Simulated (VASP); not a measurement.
# RbBiO3 (Pm-3m) in VASP: notebook, part 2 of 2

VASP 6.6.1.

## 5. Relaxation of cell and atoms, PBEsol+D3(BJ)

The input, INCAR:

```
SYSTEM = RbBiO3
PREC = Accurate
ENCUT = 600
EDIFF = 1E-7
ISMEAR = -1
SIGMA = 0.05
LREAL = .False.
LASPH = .True.
NELM = 120
ALGO = Normal
ISIF = 3
LWAVE = .False.
LCHARG = .False.
GGA = PS
IVDW = 12
IBRION = 2
NSW = 100
EDIFFG = -0.05
GGA_COMPAT = .False.
NELMIN = 4
```

The input, KPOINTS:

```
Automatic mesh
0
Gamma
  5 5 5
  0 0 0
```

The input, POSCAR:

```
RbBiO3
1.0
    4.2598220000      0.0000000000      0.0000000000
    0.0000000000      4.2598220000      0.0000000000
    0.0000000000      0.0000000000      4.2598220000
Rb Bi O
1 1 3
Direct
    0.0000000000      0.0000000000      0.0000000000
    0.5000000000      0.5000000000      0.5000000000
    0.5000000000      0.5000000000      0.0000000000
    0.5000000000      0.0000000000      0.5000000000
    0.0000000000      0.5000000000      0.5000000000
```

Potentials or basis: VASP PAW PBE potentials, release 64 (Rb_sv, Bi_d, O).

Run with:

```
> cat potpaw_PBE.64/Rb_sv/POTCAR potpaw_PBE.64/Bi_d/POTCAR potpaw_PBE.64/O/POTCAR > POTCAR
> mpirun -np 1 vasp_std > vasp.out
```

OUTCAR:

```text
SYSTEM = RbBiO3
   PREC = Accurate
   ENCUT = 600
   EDIFF = 1E-7
   ISMEAR = -1
   LREAL = .False.
   LASPH = .True.
   NELM = 120
   ISIF = 3
   GGA = PS
   IVDW = 12
   IBRION = 2
   NSW = 100
   EDIFFG = -0.05
   NELMIN = 4
 IVDW          = 12

 ion  position               nearest neighbor table
   1  0.000  0.000  0.000-   3 3.01   4 3.01   5 3.01   4 3.01   5 3.01   3 3.01   5 3.01   5 3.01
                             3 3.01   4 3.01   4 3.01   3 3.01   2 3.69   2 3.69   2 3.69   2 3.69
   2  0.500  0.500  0.500-   3 2.13   4 2.13   5 2.13   3 2.13   4 2.13   5 2.13   1 3.69   1 3.69
[... 529 lines left out ...]
  -------------------------------------------------------------------------------------
  Total       0.18418     0.18418     0.18418     0.00000     0.00000    -0.00000
  in kB       3.93053     3.93053     3.93053     0.00000     0.00000    -0.00000
  external pressure =        3.93 kB  Pullay stress =        0.00 kB

 VOLUME and BASIS-vectors are now :
 -----------------------------------------------------------------------------
  energy-cutoff  :      600.00
  volume of cell :       75.07
      direct lattice vectors                 reciprocal lattice vectors
     4.218558532  0.000000000  0.000000000     0.237047795 -0.000000000 -0.000000000
     0.000000000  4.218558532 -0.000000000    -0.000000000  0.237047795 -0.000000000
     0.000000000  0.000000000  4.218558532    -0.000000000  0.000000000  0.237047795

 POSITION                                       TOTAL-FORCE (eV/Angst)
 -----------------------------------------------------------------------------------
      0.00000      0.00000      0.00000        -0.000000     -0.000000      0.000000
      2.10928      2.10928      2.10928         0.000000      0.000000      0.000000
      2.10928      2.10928     -0.00000        -0.000000     -0.000000      0.000000
      2.10928      0.00000      2.10928        -0.000000      0.000000      0.000000
      0.00000      2.10928      2.10928         0.000000      0.000000      0.000000
 -----------------------------------------------------------------------------------
    total drift:                                0.000000      0.000000      0.000000

  FREE ENERGIE OF THE ION-ELECTRON SYSTEM (eV)
  ---------------------------------------------------
  free  energy   TOTEN  =       -27.6026509225 eV

  energy  without entropy=      -27.5727702353  energy(sigma->0) =      -27.58771058

 reached required accuracy - stopping structural energy minimisation
```

CONTCAR:

```text
RbBiO3
   1.00000000000000
     4.2185585319622740    0.0000000000000000    0.0000000000000000
     0.0000000000000000    4.2185585319622740   -0.0000000000000000
     0.0000000000000000    0.0000000000000000    4.2185585319622740
  Rb              Bi              O
     1     1     3
Direct
     0.0000000000000000    0.0000000000000000    0.0000000000000000
     0.5000000000000000    0.5000000000000000    0.5000000000000000
     0.5000000000000000    0.5000000000000000    0.0000000000000000
     0.5000000000000000    0.0000000000000000    0.5000000000000000
     0.0000000000000000    0.5000000000000000    0.5000000000000000

  0.00000000E+00  0.00000000E+00  0.00000000E+00
  0.00000000E+00  0.00000000E+00  0.00000000E+00
  0.00000000E+00  0.00000000E+00  0.00000000E+00
  0.00000000E+00  0.00000000E+00  0.00000000E+00
  0.00000000E+00  0.00000000E+00  0.00000000E+00
```

Wall time 55 s (1 thread of Intel Xeon 8481C, shared host); peak memory 0.23 GiB.

What came out:

- Free energy: -27.6027 eV
- Relaxed volume: 15.01 Å³/atom
- Relaxed cell: a = 4.219 Å, b = 4.219 Å, c = 4.219 Å, α = 90.00°, β = 90.00°, γ = 90.00°
- Space group after relaxing (to 0.1 Å): Pm-3m (No. 221)
- Energy gained by relaxing: 2.4 meV/atom
- Ionic steps: 2
- Pressure after relaxing: 0.4 GPa
- Band gap on the k mesh: zero (bands 21 and 22 overlap by 0.64 eV)
- Dispersion energy per atom: -0.230 eV

Step by step:
```
step  energy change (eV)  largest force (eV/Å)  pressure (GPa)  volume (Å³)
   1              0.0000                0.0000           -2.08        77.30
   2             -0.0118                0.0000            0.39        75.07
```

Final structure:
```
CELL_PARAMETERS angstrom
4.21856 0.00000 0.00000
0.00000 4.21856 0.00000
0.00000 0.00000 4.21856
ATOMIC_POSITIONS crystal
Rb 0.00000 0.00000 0.00000
Bi 0.50000 0.50000 0.50000
O 0.50000 0.50000 0.00000
O 0.50000 0.00000 0.50000
O 0.00000 0.50000 0.50000
```

Levels at points of the mesh, in eV from the Fermi level:
```tsv
k point	band 19	band 20	band 21	band 22	band 23	band 24
(0.00, 0.00, 0.00)	-0.83	-0.65	-0.65	-0.65	7.22	7.72
```

Caveat: the PAW data sets were made with another functional, which shifts forces and pressure a little; spin-orbit coupling is left out, which moves the levels of the heavy elements.

## 6. Summary

| task | level | cell | gap on the mesh (eV) | pressure (GPa) |
| --- | --- | --- | --- | --- |
| single point | PBEsol | a = 4.260 Å, 5 atoms | none | 0.4 |
| single point | PBEsol+D3(BJ) | a = 4.219 Å, 5 atoms | none | 0.4 |
| single point | BLYP+D3(BJ) | a = 4.317 Å, 5 atoms | none | 0.4 |
| relaxation of cell and atoms | PBEsol+D3(BJ) | relaxed from a = 4.260 Å, 5 atoms | none | 0.4 |

Alike in all rows: potentials or basis VASP PAW PBE potentials, release 64 (Rb_sv, Bi_d, O); no spin polarisation; k mesh 5 × 5 × 5; cutoff (eV) 600; smearing fermi-dirac 0.05 eV.

Caveats: the PAW data sets were made with another functional, which shifts forces and pressure a little; spin-orbit coupling is left out, which moves the levels of the heavy elements.

Absolute energies hang on the potentials; compare differences alone.
